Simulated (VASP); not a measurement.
# Eu (Im-3m) in VASP: single point with LDA+U

Aim: the single point of Eu with LDA+U.

All numbers are computed with VASP 6.6.1; they aren't measurements. Logs are shortened: lines on timing, memory, paths and dates and some standing lists are left out, and cuts for length are marked.

## (1) The structure

It takes space group Im-3m (No. 229, cubic). The conventional cell has a = 4.606 Å, b = 4.606 Å, c = 4.606 Å, α = 90.00°, β = 90.00°, γ = 90.00°. Eu (site symmetry m-3m) is surrounded by 8 Eu at 3.99 Å.

## (2) Single point, LDA+U, collinear spin, typed start

Contents of INCAR:

```
PREC = Accurate
ENCUT = 520
EDIFF = 1E-6
ISMEAR = -1
SIGMA = 0.1
LREAL = False
LASPH = True
NELM = 150
ALGO = Normal
ISIF = 2
LWAVE = False
LCHARG = False
ISPIN = 2
MAGMOM = 7
LORBIT = 11
LMAXMIX = 6
LDAU = True
LDAUTYPE = 2
LDAUL = 3
LDAUU = 6
LDAUJ = 0
LDAUPRINT = 1
GGA = CA
NBANDS = 18
```

Contents of KPOINTS:

```
regular mesh
0
Gamma
  12 12 12
```

Contents of POSCAR:

```
Eu
1.0
   -2.3030000000      2.3030000000      2.3030000000
    2.3030000000     -2.3030000000      2.3030000000
    2.3030000000      2.3030000000     -2.3030000000
Eu
1
Direct
    0.0000000000      0.0000000000      0.0000000000
```

Potentials or basis: VASP PAW PBE potentials, release 64 (Eu).

Command:

```sh
> cat potpaw_PBE.64/Eu/POTCAR > POTCAR
> mpirun -np 1 vasp_std > vasp.out
```

OUTCAR:

```text
PREC = Accurate
   ENCUT = 520
   EDIFF = 1E-6
   ISMEAR = -1
   LREAL = False
   LASPH = True
   NELM = 150
   ISIF = 2
   ISPIN = 2
   LORBIT = 11
   GGA = CA

 ion  position               nearest neighbor table
   1  0.000  0.000  0.000-

  LATTYP: Found a body centered cubic cell.
 ALAT       =     4.6060000000

  Lattice vectors:

 A1 = (  -2.3030000000,   2.3030000000,   2.3030000000)
 A2 = (   2.3030000000,  -2.3030000000,   2.3030000000)
 A3 = (   2.3030000000,   2.3030000000,  -2.3030000000)

Analysis of symmetry for initial positions (statically):
=====================================================================
 Subroutine PRICEL returns:
 Original cell was already a primitive cell.

 Routine SETGRP: Setting up the symmetry group for a
 body centered cubic supercell.

 Subroutine GETGRP returns: Found 48 space group operations
[... 9 lines left out ...]

 Routine SETGRP: Setting up the symmetry group for a
 body centered cubic supercell.

 Subroutine GETGRP returns: Found 48 space group operations
 (whereof 48 operations were pure point group operations)
 out of a pool of 48 trial point group operations.

The dynamic configuration has the point symmetry O_h .

Analysis of structural, dynamic, and magnetic symmetry:
=====================================================================
 Subroutine PRICEL returns:
 Original cell was already a primitive cell.

 Routine SETGRP: Setting up the symmetry group for a
 body centered cubic supercell.

 Subroutine GETGRP returns: Found 48 space group operations
 (whereof 48 operations were pure point group operations)
 out of a pool of 48 trial point group operations.

The overall configuration has the point symmetry O_h .

 Subroutine INISYM returns: Found 48 space group operations
[... 5 lines left out ...]
                                     Primitive cell

  volume of cell :      48.8587

  direct lattice vectors                    reciprocal lattice vectors
    -2.303000000  2.303000000  2.303000000     0.000000000  0.217108120  0.217108120
     2.303000000 -2.303000000  2.303000000     0.217108120  0.000000000  0.217108120
     2.303000000  2.303000000 -2.303000000     0.217108120  0.217108120  0.000000000

  length of vectors
     3.988913010  3.988913010  3.988913010     0.307037248  0.307037248  0.307037248

  position of ions in fractional coordinates (direct lattice)
     0.000000000  0.000000000  0.000000000

  ion indices of the primitive-cell ions
   primitive index   ion index
                 1           1

----------------------------------------------------------------------------------------

 KPOINTS: regular mesh

Automatic generation of k-mesh.
 Grid dimensions read from file:
 generate k-points for:   12   12   12

 Generating k-lattice:

  Cartesian coordinates                     Fractional coordinates (reciprocal lattice)
     0.000000000  0.018092343  0.018092343     0.083333333  0.000000000  0.000000000
     0.018092343  0.000000000  0.018092343     0.000000000  0.083333333  0.000000000
     0.018092343  0.018092343  0.000000000     0.000000000  0.000000000  0.083333333

  Length of vectors
     0.025586437  0.025586437  0.025586437

  Shift w.r.t. Gamma in fractional coordinates (k-lattice)
     0.000000000  0.000000000  0.000000000

 Subroutine IBZKPT returns following result:
 ===========================================

 Found     72 irreducible k-points:

 Following reciprocal coordinates:
            Coordinates               Weight
  0.000000  0.000000  0.000000      1.000000
  0.083333  0.000000  0.000000     12.000000
  0.166667  0.000000  0.000000     12.000000
  0.250000  0.000000  0.000000     12.000000
  0.333333  0.000000  0.000000     12.000000
  0.416667  0.000000  0.000000     12.000000
[... 16 lines left out ...]
  0.333333  0.083333  0.083333     24.000000
  0.416667  0.083333  0.083333     12.000000
 [... further k-points ...]
   k-points           NKPTS =     72   k-points in BZ     NKDIM =     72   number of bands    NBANDS=     18
   number of dos      NEDOS =    301   number of ions     NIONS =      1
   total plane-waves  NPLWV =  27000
   dimension x,y,z NGX =    30 NGY =   30 NGZ =   30
   dimension x,y,z NGXF=    60 NGYF=   60 NGZF=   60
   ions per type =               1
   NGX,Y,Z   is equivalent  to a cutoff of  12.50, 12.50, 12.50 a.u.
   NGXF,Y,Z  is equivalent  to a cutoff of  25.01, 25.01, 25.01 a.u.
 SYSTEM =  unknown system
   PREC   = accura    normal or accurate (medium, high low for compatibility)
   ISTART =      0    job   : 0-new  1-cont  2-samecut
   ICHARG =      2    charge: 1-file 2-atom 10-const
   ISPIN  =      2    spin polarized calculation?
   LNONCOLLINEAR =      F non collinear calculations
   LSORBIT =      F    spin-orbit coupling
   LASPH  =      T    aspherical Exc in radial PAW
   ENCUT  =  520.0 eV  38.22 Ry    6.18 a.u.   7.42  7.42  7.42*2*pi/ulx,y,z
   NELM   =    150;   NELMIN=  2; NELMDL= -5     # of ELM steps
   EDIFF  = 0.1E-05   stopping-criterion for ELM
   LREAL  =      F    real-space projection
   EDIFFG = 0.1E-04   stopping-criterion for IOM
   NSW    =      0    number of steps for IOM
   IBRION =     -1    ionic relax: 0-MD 1-quasi-New 2-CG
   NFREE  =      0    steps in history (QN), initial steepest desc. (CG)
   ISIF   =      2    stress and relaxation
   ISYM   =      2    0-nonsym 1-usesym 2-fastsym
   POTIM  = 0.5000    time-step for ionic-motion
   TEBEG  =    0.0;   TEEND  =   0.0 temperature during run
   PSTRESS=    0.0 pullay stress
   NELECT =      17.0000    total number of electrons
   NUPDOWN=      -1.0000    fix difference up-down
   EMIN   =  10.00;   EMAX   =-10.00  energy-range for DOS
   EFERMI =   0.00;   METHOD = LEGACY
   ISMEAR =    -1;   SIGMA  =   0.10  broadening in eV -4-tet -1-fermi 0-gaus
   EFERMI_NEDOS =   21; number of points for ismear=-14 and -15
   IALGO  =     38    algorithm
   IMIX   =      4    mixing-type and parameters
     AMIX     =   0.40;   BMIX     =  1.00
     AMIX_MAG =   1.60;   BMIX_MAG =  1.00
  volume/ion in A,a.u.               =      48.86       329.71
  Fermi-wavevector in a.u.,A,eV,Ry     =   1.151447  2.175919 18.039008  1.325830
  Thomas-Fermi vector in A             =   2.288104
   LORBIT       =     11    0 simple, 1 ext, 2 COOP (PROOUT), +10 PAW based schemes
 LDA+U is selected, type is set to LDAUTYPE =  2
   angular momentum for each species LDAUL =     3
   U (eV)           for each species LDAUU =   6.0
   J (eV)           for each species LDAUJ =   0.0
   GGA     = CA    functional components
   LHFCALC =     F    Hartree Fock is set to
   AEXX    =    0.0000 exact exchange contribution
   IVDW    =     0    specifies the selected vdW correction
   LEPSILON=     F    determine dielectric tensor
   LRPA    =     F    only Hartree local field effects (RPA)
 spin polarized calculation
  energy-cutoff  :      520.00
  volume of cell :       48.86
 maximum number of plane-waves:      1333
 NGX is ok and might be reduce to    30
   NGX = 15   NGY = 15   NGZ = 15

atom =   1  type =  1  l = 3

 onsite density matrix

spin component  1

  0.9767  0.0000  0.0009 -0.0000 -0.0000  0.0000 -0.0000
  0.0000  0.9765 -0.0000  0.0000  0.0000  0.0000 -0.0000
  0.0009 -0.0000  0.9762 -0.0000 -0.0000  0.0000 -0.0000
 -0.0000  0.0000 -0.0000  0.9773 -0.0000  0.0000 -0.0000
 -0.0000  0.0000 -0.0000 -0.0000  0.9762 -0.0000 -0.0009
  0.0000  0.0000  0.0000  0.0000 -0.0000  0.9756  0.0000
 -0.0000 -0.0000 -0.0000 -0.0000 -0.0009  0.0000  0.9767

spin component  2

  0.0001 -0.0000  0.0000  0.0000  0.0000 -0.0000  0.0000
 -0.0000  0.0001  0.0000 -0.0000 -0.0000 -0.0000  0.0000
  0.0000  0.0000  0.0001  0.0000  0.0000 -0.0000  0.0000
  0.0000 -0.0000  0.0000  0.0001  0.0000 -0.0000  0.0000
  0.0000 -0.0000  0.0000  0.0000  0.0001 -0.0000 -0.0000
 -0.0000 -0.0000 -0.0000 -0.0000 -0.0000  0.0000 -0.0000
  0.0000  0.0000  0.0000  0.0000 -0.0000 -0.0000  0.0001

 occupancies and eigenvectors

  o =  0.0000  v =  0.0000  0.0000  0.0000  0.0000  0.0000  0.0000  0.0000 -0.6124 -0.0000  0.7906 -0.0000 -0.0028 -0.0002 -0.0022      0.0000  0.0000  0.0000  0.0000  0.0000  0.0000  0.0000  0.0000  0.0000  0.0000  0.0000  0.0000  0.0000  0.0000
  o =  0.0000  v =  0.0000  0.0000  0.0000  0.0000  0.0000  0.0000  0.0000 -0.0022 -0.0000  0.0028 -0.0000  0.7906  0.0004  0.6124      0.0000  0.0000  0.0000  0.0000  0.0000  0.0000  0.0000  0.0000  0.0000  0.0000  0.0000  0.0000  0.0000  0.0000
  o =  0.0000  v =  0.0000  0.0000  0.0000  0.0000  0.0000  0.0000  0.0000 -0.0001  0.0000  0.0002  0.0000 -0.0003  1.0000 -0.0002      0.0000  0.0000  0.0000  0.0000  0.0000  0.0000  0.0000  0.0000  0.0000  0.0000  0.0000  0.0000  0.0000  0.0000
  o =  0.0001  v =  0.0000  0.0000  0.0000  0.0000  0.0000  0.0000  0.0000 -0.0000 -1.0000 -0.0000 -0.0000 -0.0000  0.0000  0.0000      0.0000  0.0000  0.0000  0.0000  0.0000  0.0000  0.0000  0.0000  0.0000  0.0000  0.0000  0.0000  0.0000  0.0000
  o =  0.0001  v =  0.0000  0.0000  0.0000  0.0000  0.0000  0.0000  0.0000 -0.0016 -0.0000 -0.0013  1.0000 -0.0002 -0.0000  0.0003      0.0000  0.0000  0.0000  0.0000  0.0000  0.0000  0.0000  0.0000  0.0000  0.0000  0.0000  0.0000  0.0000  0.0000
  o =  0.0001  v =  0.0000  0.0000  0.0000  0.0000  0.0000  0.0000  0.0000  0.7906 -0.0000  0.6124  0.0021 -0.0008 -0.0000  0.0011      0.0000  0.0000  0.0000  0.0000  0.0000  0.0000  0.0000  0.0000  0.0000  0.0000  0.0000  0.0000  0.0000  0.0000
  o =  0.0001  v =  0.0000  0.0000  0.0000  0.0000  0.0000  0.0000  0.0000 -0.0011  0.0000 -0.0008 -0.0003 -0.6124 -0.0000  0.7906      0.0000  0.0000  0.0000  0.0000  0.0000  0.0000  0.0000  0.0000  0.0000  0.0000  0.0000  0.0000  0.0000  0.0000
  o =  0.9756  v = -0.0001 -0.0000  0.0001 -0.0000 -0.0179  0.9997 -0.0139  0.0000  0.0000  0.0000  0.0000  0.0000  0.0000  0.0000      0.0000  0.0000  0.0000  0.0000  0.0000  0.0000  0.0000  0.0000  0.0000  0.0000  0.0000  0.0000  0.0000  0.0000
  o =  0.9756  v =  0.6124  0.0000 -0.7906  0.0000 -0.0009  0.0001 -0.0007  0.0000  0.0000  0.0000  0.0000  0.0000  0.0000  0.0000      0.0000  0.0000  0.0000  0.0000  0.0000  0.0000  0.0000  0.0000  0.0000  0.0000  0.0000  0.0000  0.0000  0.0000
  o =  0.9756  v =  0.0007  0.0000 -0.0009 -0.0000  0.7904  0.0227  0.6122  0.0000  0.0000  0.0000  0.0000  0.0000  0.0000  0.0000      0.0000  0.0000  0.0000  0.0000  0.0000  0.0000  0.0000  0.0000  0.0000  0.0000  0.0000  0.0000  0.0000  0.0000
  o =  0.9765  v =  0.0000 -1.0000 -0.0000  0.0000  0.0000 -0.0000 -0.0000  0.0000  0.0000  0.0000  0.0000  0.0000  0.0000  0.0000      0.0000  0.0000  0.0000  0.0000  0.0000  0.0000  0.0000  0.0000  0.0000  0.0000  0.0000  0.0000  0.0000  0.0000
  o =  0.9773  v = -0.0001 -0.0000 -0.0000  0.0339 -0.6120  0.0000  0.7901  0.0000  0.0000  0.0000  0.0000  0.0000  0.0000  0.0000      0.0000  0.0000  0.0000  0.0000  0.0000  0.0000  0.0000  0.0000  0.0000  0.0000  0.0000  0.0000  0.0000  0.0000
  o =  0.9773  v =  0.7906  0.0000  0.6124  0.0002 -0.0000  0.0000  0.0001  0.0000  0.0000  0.0000  0.0000  0.0000  0.0000  0.0000      0.0000  0.0000  0.0000  0.0000  0.0000  0.0000  0.0000  0.0000  0.0000  0.0000  0.0000  0.0000  0.0000  0.0000
  o =  0.9773  v =  0.0002 -0.0000  0.0001 -0.9994 -0.0208 -0.0000  0.0268  0.0000  0.0000  0.0000  0.0000  0.0000  0.0000  0.0000      0.0000  0.0000  0.0000  0.0000  0.0000  0.0000  0.0000  0.0000  0.0000  0.0000  0.0000  0.0000  0.0000  0.0000

 number of electron      17.0000008 magnetization       7.2914054

 Free energy of the ion-electron system (eV)
  ---------------------------------------------------
  ext. energy  EPLUGINS =         0.00000000
  ---------------------------------------------------
  free energy    TOTEN  =       -10.55913255 eV

  energy without entropy =      -10.51842476  energy(sigma->0) =      -10.53877865

 E-fermi :   1.3341     XC(G=0):  -8.4635

 val. band max:        1.3167925379   @ k =  -0.3333   0.5000   0.1667
 cond. band min:       1.3547203192   @ k =  -0.4167   0.4167   0.2500
 fundamental gap:      0.0379277813
 Fermi energy:         1.3340736189

 spin component 1

 k-point     1 :       0.0000    0.0000    0.0000
  band No.  band energies     occupation
      1     -39.4485      1.00000
      2     -18.3812      1.00000
      3     -18.3812      1.00000
      4     -18.3812      1.00000
      5      -2.6924      1.00000
      6      -0.7251      1.00000
[... 10 lines left out ...]
     17       4.7018      0.00000
     18      10.0714      0.00000
[... 971 lines left out ...]
 k-point    24 :       0.4167    0.0833    0.0833
  band No.  band energies     occupation
      1     -36.5357      1.00000
      2     -16.5465      1.00000
      3     -16.3300      1.00000
      4     -16.2143      1.00000
      5       0.7423      0.99732
      6       2.4226      0.00002
[... 10 lines left out ...]
     17       9.4859      0.00000
     18       9.5567      0.00000

 [... further k-points ...]
[... 5 lines left out ...]
  --------------------------------------------------------------------------------------
  -------------------------------------------------------------------------------------
  Total       -0.6411073     -0.6411073     -0.6411073     -0.0000000     -0.0000000     -0.0000000
  in kB      -21.0232336    -21.0232336    -21.0232336     -0.0000000     -0.0000000     -0.0000000
  external PRESSURE =     -21.0232336 kB  Pullay stress =       0.0000000 kB

 VOLUME and BASIS-vectors are now :
 -----------------------------------------------------------------------------
  energy-cutoff  :      520.00
  volume of cell :       48.86
      direct lattice vectors                 reciprocal lattice vectors
    -2.303000000  2.303000000  2.303000000     0.000000000  0.217108120  0.217108120
     2.303000000 -2.303000000  2.303000000     0.217108120  0.000000000  0.217108120
     2.303000000  2.303000000 -2.303000000     0.217108120  0.217108120  0.000000000

 POSITION                                       TOTAL-FORCE (eV/Angst)
 -----------------------------------------------------------------------------------
      0.00000      0.00000      0.00000        -0.000000     -0.000000      0.000000
 -----------------------------------------------------------------------------------
    total drift:                               -0.000000     -0.000000      0.000000

  FREE ENERGIE OF THE ION-ELECTRON SYSTEM (eV)
  ---------------------------------------------------
  free  energy   TOTEN  =       -10.5591325515 eV

  energy  without entropy=      -10.5184247561  energy(sigma->0) =      -10.53877865

 total charge

# of ion       s       p       d       f       tot
--------------------------------------------------
    1        2.075   5.680   0.201   6.829  14.784

 magnetization (x)

# of ion       s       p       d       f       tot
--------------------------------------------------
    1       -0.002  -0.083   0.079   6.828   6.822
```

It took 2.2 min on 1 thread of Intel Xeon Platinum 8375C at 2.90GHz (Ice Lake), shared host; peak memory 0.24 GiB.

What came out:

| Quantity | Value |
| --- | --- |
| Free energy | -10.5591 eV |
| Pressure | -2.1 GPa |
| Band gap on the k mesh | none (metal or under the smearing width) |
| Net moment | 7.29 μB per cell |
| Site moments | Eu +6.82 μB |
| Valence electrons inside the program's atomic spheres | Eu 14.78 |

Eigenvalues of the final occupation matrices:
| site | spin | trace | eigenvalues |
| --- | --- | --- | --- |
| site 1 f | 1 | 6.84 | 0.98 0.98 0.98 0.98 0.98 0.98 0.98 |
| site 1 f | 2 | 0.00 | 0.00 0.00 0.00 0.00 0.00 0.00 0.00 |

Caveat: the PAW data sets were made with another functional, which shifts forces and pressure a little; spin-orbit coupling is left out, which moves the levels of the heavy elements. The state reached can hang on the start; a lower one may exist.
